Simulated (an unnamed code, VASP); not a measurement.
**ZrP (P6_3/mmc) in two plane-wave programs**

Wanted: the spread between two codes on one cell, functional and k mesh. The cell is taken from a series of runs on this material, whose earlier steps may have relaxed, scaled, displaced or heated it; both programs get it as it stands.

Method: plane waves, with VASP 6.6.1 beside it; PBE, in the unnamed code.

## (1) The structure

The structure is hexagonal, space group P6_3/mmc (No. 194). Conventional cell: a = 3.709 Å, b = 3.709 Å, c = 12.568 Å, α = 90.00°, β = 90.00°, γ = 120.00°. Nearest to Zr lie 6 P at 2.59 to 2.73 Å. Nearest to P lie 6 Zr at 2.73 Å. Nearest to P lie 6 Zr at 2.59 Å. Farther neighbours are not listed.

As a file:

```cif
data_structure
_symmetry_space_group_name_H-M 'P6_3/mmc'
_symmetry_Int_Tables_number 194
_cell_length_a 3.7087
_cell_length_b 3.7087
_cell_length_c 12.5678
_cell_angle_alpha 90.000
_cell_angle_beta 90.000
_cell_angle_gamma 120.000
_cell_volume 149.70
loop_
_atom_site_label
_atom_site_type_symbol
_atom_site_symmetry_multiplicity
_atom_site_Wyckoff_symbol
_atom_site_fract_x
_atom_site_fract_y
_atom_site_fract_z
_atom_site_occupancy
Zr1 Zr 4 f 0.33333 0.66667 0.38415 1
P1 P 2 d 0.66667 0.33333 0.25000 1
P2 P 2 a 0.00000 0.00000 0.50000 1
```

## (2) the unnamed code: relaxation of cell and atoms, PBE

The unnamed code runs on its default PAW (the set named soft_2) files.

The relaxed volume is the usual yardstick between codes: in a stiff, nearly cubic crystal its relative difference is about their pressure difference at one cell divided by the bulk modulus.

The input, input.yaml:

```yaml
crystal:
  lattice:
    - [3.7087089, 0.0, 0.0]
    - [-1.8543544, 3.2118361, 0.0]
    - [0.0, 0.0, 12.5677803]
  atoms:
    - { symbol: Zr, position: [0.33333333, 0.66666667, 0.38415002] }
    - { symbol: Zr, position: [0.66666667, 0.33333333, 0.88415002] }
    - { symbol: Zr, position: [0.66666667, 0.33333333, 0.61584998] }
    - { symbol: Zr, position: [0.33333333, 0.66666667, 0.11584998] }
    - { symbol: P, position: [0.66666667, 0.33333333, 0.25] }
    - { symbol: P, position: [0.33333333, 0.66666667, 0.75] }
    - { symbol: P, position: [0.0, 0.0, 0.5] }
    - { symbol: P, position: [0.0, 0.0, 0.0] }
basis:
  ecutwfc: 420
  xc_grid: 2
hamiltonian:
  xc: pbe
kpoints:
  mp_grid: { grid: [12, 12, 3] }
scf:
  occupations: { method: fermi_dirac, width: 0.05 }
  max_iter: 150
output:
  forces: true
  stress: true
relax:
  f_tol: 0.01
  max_steps: 60
  cell: {}
checkpoint:
  write: "../pbe.run"
  compress: false
  write_wavefunctions: false
  write_every: 100000
```

The run is started by

```sh
$ dft run input.yaml --threads 1 --pin off --max-ram 2355MiB --backend cpu --events-out ev --progress --plain --runs-dir out
```

Numbers of over 12 decimals in the logs are rounded to 6 here.

What it wrote:

```text
Engine: dft, x86_64-unknown-linux-gnu
Pseudopotentials: kind: paw
Pseudopotential: Zr, paw, valence charge 12, recommended cutoff 420 eV (normal), Zr.paw
Pseudopotential: P, paw, valence charge 5, recommended cutoff 420 eV (normal), P.paw
Functional definition: PBE
  parameter kappa = 0.804
  parameter beta = 0.066725
  exchange = pbe_x(kappa = kappa, mu = beta*pi^2/3)
  correlation = pbe_c(beta = beta)
Crystal: 8 atoms, lattice volume = 149.704 Å³
Basis set: ecut = 420 eV, 2947 PW (Γ), exchange–correlation on 50×50×180 points (8 copies of the dense FFT grid, shifted against one another)
Bands: 42, of which v1, the nominal top of the filled ones, is band 34 counted from 1 (33 counted from 0)
Symmetry: 24 space group operations
Space group: P63/mmc (ITA 194), of the structure as read, at distance tolerance 5.3e-5 Å
k-points: 38 of 432
Non-local potential: Zr, projectors of the file, l = 0: 3, l = 1: 2, l = 2: 2, l = 3: 2
Non-local potential: P, projectors of the file, l = 0: 2, l = 1: 2, l = 2: 2
PAW form: soft (Blöchl's): semilocal exchange-correlation on the pseudo side does not see the compensation charge
PAW one-centre angular grid: Zr, 590 points (default); XC on 64 Gauss nodes
PAW one-centre angular grid: P, 110 points (default); XC on 64 Gauss nodes
Initial density: superposition of atomic densities (neutral atoms: chi_scale 0, normalization atom), corrected by the library's trained network
Initial wavefunctions: pseudopotential atomic-orbital guess
Functional: x = pbe(κ = 0.804, μ = 0.219515), c = pbe(β = 0.066725)
SCF iter   1: F=—  HF=-19769.501131 eV  |F-HF|=—  |Δ(HF+E_count)|=         —  Δρ=2.62e-3  dr2=2.77e-2  ethr=1.77e-3  ⟨swp⟩=7.2  Hψ=7177  notcnv=0  defer=1
preconditioner: auto → Kerker (q_TF=auto, 2.392 Å⁻¹)  [metal: Δε(μ)=0.015 eV  Ē_g=6.461 eV  σ=0.050 eV  W_gap=0.07  n_scr=38 (ndim 8)  ℏωp=18.2 eV  f_vac=0.000  D(μ)=2.48/eV (n_scr^D=6)]
SCF iter   2: F=—  HF=-19769.497553 eV  |F-HF|=—  |Δ(HF+E_count)|=   3.58e-3  Δρ=1.47e-3  dr2=9.47e-3  ethr=4.08e-5  ⟨swp⟩=1.9  Hψ=2183  notcnv=0  defer=13
SCF iter   3: F=—  HF=-19769.496506 eV  |F-HF|=—  |Δ(HF+E_count)|=   1.05e-3  Δρ=3.70e-4  dr2=6.11e-4  ethr=1.39e-5  ⟨swp⟩=2.1  Hψ=2020  notcnv=0  defer=13
SCF iter   4: F=—  HF=-19769.496414 eV  |F-HF|=—  |Δ(HF+E_count)|=   9.23e-5  Δρ=9.84e-5  dr2=2.32e-5  ethr=8.99e-7  ⟨swp⟩=2.0  Hψ=2074  notcnv=0  defer=13
SCF iter   5: F=—  HF=-19769.496425 eV  |F-HF|=—  |Δ(HF+E_count)|=   1.18e-5  Δρ=2.63e-5  dr2=1.60e-6  ethr=3.41e-8  ⟨swp⟩=2.1  Hψ=2695  notcnv=0  defer=13
SCF iter   6: F=—  HF=-19769.496426 eV  |F-HF|=—  |Δ(HF+E_count)|=   1.95e-7  Δρ=7.36e-6  dr2=1.43e-7  ethr=2.36e-9  ⟨swp⟩=2.0  Hψ=2569  notcnv=0  defer=13
SCF iter   7: F=-19769.496426 eV  HF=-19769.496426 eV  |F-HF|=9.53e-10  |Δ(HF+E_count)|=   1.73e-8  Δρ=1.92e-6  dr2=6.39e-9  ethr=1.47e-10  ⟨swp⟩=4.8  Hψ=5022  notcnv=0
SCF 1 converged in 7 iterations: F = -19769.496426 eV  dr2 = 6.39e-9
  greatest PAW one-centre occupation: 0.996 electrons in one spin orbital (limit 2), on the Zr atom at site 3 (counted from 0), in its partial waves of l = 0
relax step   1: F+E_penalty+E_count = -19769.49642552 eV  Δ(F+E_penalty+E_count) = +0.000e0 eV  max|allowed force component| = 2.319e-2 eV/Å  Δτ_max = 0.0000 Å  P = -0.213 GPa  Ω = 149.704 Å³  (7 SCF iters, dr2 threshold 1.00e-7 eV, accepted)
[...]
relax step   2: F+E_penalty+E_count = -19769.49547119 eV  Δ(F+E_penalty+E_count) = +9.543e-4 eV  max|allowed force component| = 3.744e-2 eV/Å  Δτ_max = 0.0019 Å  P = +0.118 GPa  Ω = 149.244 Å³  energy of the carried Pulay correction = +7.510e-5 eV  (5 SCF iters, dr2 threshold 3.34e-7 eV, rejected (line search))
[...]
relax step   3: F+E_penalty+E_count = -19769.49717650 eV  Δ(F+E_penalty+E_count) = -7.510e-4 eV  max|allowed force component| = 2.793e-3 eV/Å  Δτ_max = 0.0006 Å  P = -0.005 GPa  Ω = 149.439 Å³  energy of the carried Pulay correction = +4.325e-5 eV  (7 SCF iters, accepted)
[...]
relax step   4: F+E_penalty+E_count = -19769.49713163 eV  Δ(F+E_penalty+E_count) = +4.486e-5 eV  max|allowed force component| = 2.792e-3 eV/Å  Δτ_max = 0.0000 Å  P = -0.005 GPa  Ω = 149.439 Å³  stress off target by 6.07e-3 GPa  SCF on the basis re-selected at this cell (its energy is not comparable with the rows above)  (3 SCF iters)
basis re-selected at this cell: Δ(F+E_penalty+E_count) = +4.486e-5 eV, ΔP = -0.000 GPa vs the last step (what re-selecting the basis moved, of the pressure what is left beyond the Pulay correction that the steps carried, after the strain that the cell walked since its last selection, with what the two solves' SCF thresholds leave and, on support functions, any second-order correction that the steps lacked; it is no m [...]
SCF converged after 3 iterations
Free energy (F): -19769.497132 eV
Harris-Foulkes:  -19769.497132 eV  (|F-HF|=6.55e-11)
Internal energy: -19769.477001 eV  (E = F + TS)
E sigma→0 (E₀):  -19769.487066 eV
Entropy (-TS):   -0.020131 eV (-2.516 meV/atom)
Fermi energy:    12.990977 eV
--- Per-component energies (eV) ---
  E_band       = -339.794264
  E_kinetic    = 1622.642600
  E_local      = -2890.951100  (includes V_loc(G=0)·N_el)
  E_nonlocal   = 451.787142
  E_hartree    = 922.070314
  E_xc         = -900.317415
  E_vxc        = -1017.143533  (∫ρ·V_xc dr)
  E_paw        = -14092.708194  (= ΣΔE_a)
  E_vpaw       = -350.270266  (= ΣTr[D̂ρ^β])
  E_aug_tail   = 0.000110  (compensation charges beyond the density's cutoff)
  E_ewald      = -4882.000458
  E_smearing   = -0.020131  (= −TS)
  E_closure    = 0.000000  (closes the sum)
  Σ components = -19769.497132   (vs F -19769.497132, Δ=0.00e0)
--- Forces (eV/Å), atoms counted from 1 ---
  atom   1  Zr     0.00000000    -0.00000000     0.00279246
  atom   2  Zr    -0.00000000     0.00000000     0.00279246
  atom   3  Zr    -0.00000000     0.00000000    -0.00279246
  atom   4  Zr     0.00000000    -0.00000000    -0.00279246
  atom   5  P      0.00000000     0.00000000    -0.00000000
  atom   6  P     -0.00000000    -0.00000000     0.00000000
  atom   7  P     -0.00000000     0.00000000     0.00000000
  atom   8  P     -0.00000000     0.00000000     0.00000000
  max |Σ_I F_I| component: 1.88e-17 eV/Å
--- Stress (GPa, compression-positive) ---
       -0.004680      -0.000000      -0.000000
       -0.000000      -0.004680       0.000000
       -0.000000       0.000000      -0.006069
  P = ⅓ Tr σ = -0.0051 GPa (-0.051 kbar)
--- Relaxed structure (3 steps of the walk, 2 accepted, 1 SCFs on fresh bases) ---
  F+E_penalty+E_count = -19769.49713163 eV   max|allowed force component| = 2.792e-3 eV/Å   (the final SCF, on the basis selected at the relaxed cell)
  cell:  # Å, volume = 149.4389 Å³
    - [3.702183, -2.8816720383583095e-8, 0]
    - [-1.851092, 3.206185, 0]
    - [0, 0, 12.589750]
  atoms:
    - { symbol: Zr, position: [0.333333, 0.666667, 0.384195] }
    - { symbol: Zr, position: [0.666667, 0.333333, 0.884195] }
    - { symbol: Zr, position: [0.666667, 0.333333, 0.615805] }
    - { symbol: Zr, position: [0.333333, 0.666667, 0.115805] }
    - { symbol: P, position: [0.666667, 0.333333, 0.25] }
    - { symbol: P, position: [0.333333, 0.666667, 0.750000] }
    - { symbol: P, position: [0, 0, 0.5] }
    - { symbol: P, position: [0, 0, 0] }
```

Wall time 25 s (1 thread of Intel Xeon Platinum 8488C (Sapphire Rapids), shared host); peak memory 0.57 GiB.

Reading the cycles: dr2 is the Hartree energy of the density residual (eV), the measure of convergence; HF is the Harris–Foulkes estimate of the energy, which meets the free energy F at convergence.

## (3) VASP: relaxation of cell and atoms, PBE

The same cell, functional, mesh and smearing now go to VASP, with its own data sets.

Lines of VASP's logs that name or quote its potential files are left out.

The input, INCAR:

```
SYSTEM = ZrP
PREC = Accurate
ENCUT = 500
EDIFF = 1E-07
NELM = 120
ISMEAR = -1
SIGMA = 0.05
LREAL = .FALSE.
ALGO = Normal
GGA = PE
NBANDS = 42
LASPH = .TRUE.
LORBIT = 11
LWAVE = .FALSE.
LCHARG = .FALSE.
ISIF = 3
IBRION = 2
NSW = 80
EDIFFG = -0.005
GGA_COMPAT = .FALSE.
NELMIN = 4
KPAR = 2
```

The input, POSCAR:

```
ZrP
1.0
    3.7087090000      0.0000000000      0.0000000000
   -1.8543540000      3.2118360000      0.0000000000
    0.0000000000      0.0000000000     12.5677800000
Zr P
4 4
Direct
    0.3333332435      0.6666666667      0.3841500249
    0.6666664869      0.3333333333      0.8841500249
    0.6666664869      0.3333333333      0.6158499751
    0.3333332435      0.6666666667      0.1158499751
    0.6666664869      0.3333333333      0.2500000000
    0.3333332435      0.6666666667      0.7500000000
    0.0000000000      0.0000000000      0.5000000000
    0.0000000000      0.0000000000      0.0000000000
```

The input, KPOINTS:

```
Automatic mesh
0
Gamma
12 12 3
0 0 0
```

Potentials, in the order of the species: Zr_sv and P (PBE family, release 64).

The run is started by

```sh
$ mpirun -np 2 vasp_std
```

What it wrote:

```text
[banner, memory and clock lines left out]
running    2 mpi-ranks, on    1 nodes
 distrk:  each k-point on    1 cores,    2 groups
 distr:  one band on    1 cores,    1 groups

 POSCAR found type information on POSCAR ZrP
 POSCAR found :  2 types and       8 ions
 LDA part: xc-table for (Slater+PW92), standard interpolation
 POSCAR, INCAR and KPOINTS ok, starting setup
 FFT: planning ... GRIDC
 FFT: planning ... GRID_SOFT
 FFT: planning ... GRID
 WAVECAR not read
 entering main loop
       N       E                     dE             d eps       ncg     rms          rms(c)
DAV:   1     0.591979387719E+03    0.59198E+03   -0.33891E+04  3192   0.151E+03
DAV:   2    -0.177599222647E+02   -0.60974E+03   -0.59639E+03  3740   0.419E+02
DAV:   3    -0.684507467083E+02   -0.50691E+02   -0.50287E+02  5088   0.956E+01
DAV:   4    -0.719222583168E+02   -0.34715E+01   -0.34637E+01  4792   0.230E+01
DAV:   5    -0.721074265187E+02   -0.18517E+00   -0.18512E+00  4608   0.471E+00    0.307E+01
DAV:   6    -0.669879176138E+02    0.51195E+01   -0.18243E+01  3618   0.165E+01    0.123E+01
DAV:   7    -0.669897599843E+02   -0.18424E-02   -0.28059E+00  4854   0.564E+00    0.412E+00
DAV:   8    -0.669728022038E+02    0.16958E-01   -0.42946E-01  3992   0.265E+00    0.108E+00
DAV:   9    -0.669669326417E+02    0.58696E-02   -0.71467E-02  3894   0.104E+00    0.371E-01
DAV:  10    -0.669670960879E+02   -0.16345E-03   -0.72225E-03  4508   0.468E-01    0.132E-01
DAV:  11    -0.669671441189E+02   -0.48031E-04   -0.28915E-04  4174   0.941E-02    0.516E-02
DAV:  12    -0.669671277612E+02    0.16358E-04   -0.52834E-05  4338   0.371E-02    0.844E-03
DAV:  13    -0.669671277555E+02    0.56662E-08   -0.36430E-06  4862   0.784E-03    0.313E-03
DAV:  14    -0.669671277882E+02   -0.32624E-07   -0.29229E-07  3314   0.218E-03
   1 F= -.66967128E+02 E0= -.66956872E+02  d E =-.669671E+02
[...]
2 F= -.66967632E+02 E0= -.66957572E+02  d E =-.504351E-03
[...]
3 F= -.66967672E+02 E0= -.66957571E+02  d E =-.544457E-03
[...]
4 F= -.66967785E+02 E0= -.66957749E+02  d E =-.112887E-03
[...]
5 F= -.66967807E+02 E0= -.66957752E+02  d E =-.134901E-03
[...]
6 F= -.66967807E+02 E0= -.66957753E+02  d E =-.135018E-03
 curvature:  -0.45 expect dE=-0.423E-05 dE for cont linesearch -0.666E-09
 trial: gam= 0.01352 g(F)=  0.905E-05 g(S)=  0.306E-06 ort = 0.877E-06 (trialstep = 0.905E+00)
 search vector abs. value=  0.948E-05
 bond charge predicted
       N       E                     dE             d eps       ncg     rms          rms(c)
DAV:   1    -0.669678086833E+02   -0.13622E-05   -0.17006E-03  3242   0.255E-01    0.814E-03
DAV:   2    -0.669678126016E+02   -0.39182E-05   -0.48962E-05  3926   0.406E-02    0.381E-03
DAV:   3    -0.669678123680E+02    0.23351E-06   -0.21534E-06  4878   0.587E-03    0.215E-03
DAV:   4    -0.669678123039E+02    0.64148E-07   -0.26295E-07  3262   0.237E-03
   7 F= -.66967812E+02 E0= -.66957755E+02  d E =-.504032E-05
 trial-energy change:   -0.000005  1 .order   -0.000005   -0.000008   -0.000002
 step:   1.2109(harm=  1.2109)  dis= 0.00040  next Energy=   -66.967813 (dE=-0.567E-05)
 reached required accuracy - stopping structural energy minimisation
```

From OUTCAR (step 3):

```text
ion  position               nearest neighbor table
   1  0.333  0.667  0.384-   7 2.59   7 2.59   7 2.59   5 2.73   5 2.73   5 2.73   4 3.37   3 3.61
                             3 3.61   3 3.61
   2  0.667  0.333  0.884-   8 2.59   8 2.59   8 2.59   6 2.73   6 2.73   6 2.73   3 3.37   4 3.61
                             4 3.61   4 3.61
   3  0.667  0.333  0.616-   7 2.59   7 2.59   7 2.59   6 2.73   6 2.73   6 2.73   2 3.37   1 3.61
                             1 3.61   1 3.61
   4  0.333  0.667  0.116-   8 2.59   8 2.59   8 2.59   5 2.73   5 2.73   5 2.73   1 3.37   2 3.61
                             2 3.61   2 3.61
   5  0.667  0.333  0.250-   1 2.73   4 2.73   1 2.73   4 2.73   1 2.73   4 2.73
   6  0.333  0.667  0.750-   2 2.73   3 2.73   2 2.73   3 2.73   2 2.73   3 2.73
   7  0.000  0.000  0.500-   3 2.59   1 2.59   1 2.59   3 2.59   1 2.59   3 2.59
   8  0.000  0.000  0.000-   2 2.59   4 2.59   4 2.59   2 2.59   4 2.59   2 2.59

  LATTYP: Found a hexagonal cell.
 ALAT       =     3.7087090000
 C/A-ratio  =     3.3887209808

 Subroutine GETGRP returns: Found 24 space group operations
 (whereof 12 operations were pure point group operations)

The static configuration has the point symmetry D_3d.
 The point group associated with its full space group is D_6h.

 Found     38 irreducible k-points:

   k-points           NKPTS =     38   k-points in BZ     NKDIM =     38   number of bands    NBANDS=     42

   dimension x,y,z NGX =    28 NGY =   28 NGZ =   96
   dimension x,y,z NGXF=    56 NGYF=   56 NGZF=  192

   ENCUT  =  500.0 eV  36.75 Ry    6.06 a.u.   6.76  6.76 22.91*2*pi/ulx,y,z

   NELECT =      68.0000    total number of electrons

 k-points in reciprocal lattice and weights: Automatic mesh
   0.00000000  0.00000000  0.00000000       0.002
   0.08333333 -0.00000000  0.00000000       0.014
   0.16666667 -0.00000000  0.00000000       0.014
   0.25000000 -0.00000000  0.00000000       0.014
   0.33333333 -0.00000000  0.00000000       0.014
   0.41666667 -0.00000000  0.00000000       0.014
   0.50000000 -0.00000000  0.00000000       0.007
   0.08333333  0.08333333  0.00000000       0.014
   0.16666667  0.08333333  0.00000000       0.028
[...]
0.33333333  0.25000000  0.33333333       0.056
   0.33333333  0.33333333  0.33333333       0.009

 average (electrostatic) potential at core
       1 -74.7818       2 -74.7818       3 -74.7818       4 -74.7818       5 -79.0102
       6 -79.0102       7 -79.2766       8 -79.2766

 E-fermi :   9.3528

 k-point     1 :       0.0000    0.0000    0.0000
  band No.  band energies     occupation
    ...
     33       9.0577      1.99455
     34       9.1568      1.96112
     35       9.1568      1.96111
     36       9.2815      1.61260
     37       9.2815      1.61259
     38      10.0372      0.00000
     39      10.0372      0.00000
     40      10.3718      0.00000
     41      10.4064      0.00000
     42      10.4954      0.00000

 k-point     2 :       0.0833   -0.0000    0.0000
  band No.  band energies     occupation
    ...
     31       8.0813      2.00000
     32       8.4676      2.00000
     33       8.5075      2.00000
     34       9.2784      1.63183
     35       9.3389      1.13823
     36       9.6806      0.00284
     37       9.8243      0.00016
     38       9.9870      0.00001
     39      10.3831      0.00000
     40      10.3985      0.00000
    ...

 k-point     3 :       0.1667   -0.0000    0.0000
  band No.  band energies     occupation
    ...
     30       7.1869      2.00000
     31       7.3267      2.00000
     32       8.0641      2.00000
     33       8.2490      2.00000
     34       8.9961      1.99841
     35       9.6358      0.00695
     36       9.7553      0.00064
     37       9.9533      0.00001
     38      10.1106      0.00000
     39      10.4504      0.00000
    ...

  Total       -0.0050534     -0.0050534     -0.0006565     -0.0000000      0.0000000      0.0000000
  in kB       -0.0541666     -0.0541666     -0.0070371     -0.0000000      0.0000000      0.0000000
  external PRESSURE =      -0.0384568 kB  Pullay stress =       0.0000000 kB

  energy-cutoff  :      500.00
  volume of cell :      149.47
      direct lattice vectors                 reciprocal lattice vectors
     3.702436039 -0.000000001 -0.000000000     0.270092444  0.155937914 -0.000000000
    -1.851217521  3.206403458  0.000000000     0.000000000  0.311875911 -0.000000000
    -0.000000000  0.000000000 12.590880140    -0.000000000 -0.000000000  0.079422565

 POSITION                                       TOTAL-FORCE (eV/Angst)
 -----------------------------------------------------------------------------------
     -0.00000      2.13760      4.83753         0.000000     -0.000000     -0.001612
      1.85122      1.06880     11.13297        -0.000000      0.000000     -0.001612
      1.85122      1.06880      7.75335        -0.000000      0.000000      0.001612
     -0.00000      2.13760      1.45791         0.000000     -0.000000      0.001612
      1.85122      1.06880      3.14772        -0.000000      0.000000      0.000000
     -0.00000      2.13760      9.44316         0.000000     -0.000000      0.000000
     -0.00000      0.00000      6.29544        -0.000000     -0.000000      0.000000
      0.00000      0.00000      0.00000        -0.000000     -0.000000      0.000000
 -----------------------------------------------------------------------------------
    total drift:                                0.003357      0.000173     -0.000088

  FREE ENERGIE OF THE ION-ELECTRON SYSTEM (eV)
  ---------------------------------------------------
  free  energy   TOTEN  =       -66.9678123039 eV

  energy  without entropy=      -66.9476968060  energy(sigma->0) =      -66.95775455

 reached required accuracy - stopping structural energy minimisation

 total charge
# of ion       s       p       d       tot
------------------------------------------
    1        2.152   5.992   1.652   9.796
    2        2.152   5.992   1.652   9.796
    3        2.152   5.992   1.652   9.796
    4        2.152   5.992   1.652   9.796
    5        1.022   1.518   0.000   2.540
    6        1.022   1.518   0.000   2.540
    7        1.026   1.588   0.000   2.614
    8        1.026   1.588   0.000   2.614
--------------------------------------------------
tot         12.702  30.182   6.607  49.491

[... 3 further parts left out ...]
```

## (4) Differences

Known differences besides the potentials themselves: the cutoff is 420 eV in the unnamed code and 500 eV in VASP; the unnamed code adds a Pulay correction to the stress that steers its cell, VASP none. Total energies have different zeros and are not compared.

Both answers:

```tsv
quantity	unnamed code	VASP	difference
volume (Å³)	149.44	149.47	-0.02 %
edge a after relaxation, in the typed setting (Å)	3.702	3.702	-0.01 %
edge c after relaxation, in the typed setting (Å)	12.590	12.591	-0.01 %
```

## (5) Summary of results

```yaml
difference_in_volume_relaxation_of_cell_and_atoms_pbe: -0.023 %
```

What this shows: The difference in volume is -0.023 % (relaxation of cell and atoms, PBE), within the 1.2 % picked in this series as the mark of a large difference, as far as the stopping tolerances let one tell. How closely two codes agree says nothing of how well the functional describes the real material.

[Lines on the potential files, build, host, timing and source positions are cut from VASP's logs without a mark.]

[Logs are printed without paths, hosts, clocks, repeated set-up lines and the standing remarks that a program may print on its own settings, such as how far it seeks lower states.]

[Hosts, paths, dates, database ids (printed as entryN), source tags and the programs' standing remarks are cut or masked in the printed files.]

[VASP runs that did not converge can be left out without a line of their own.]
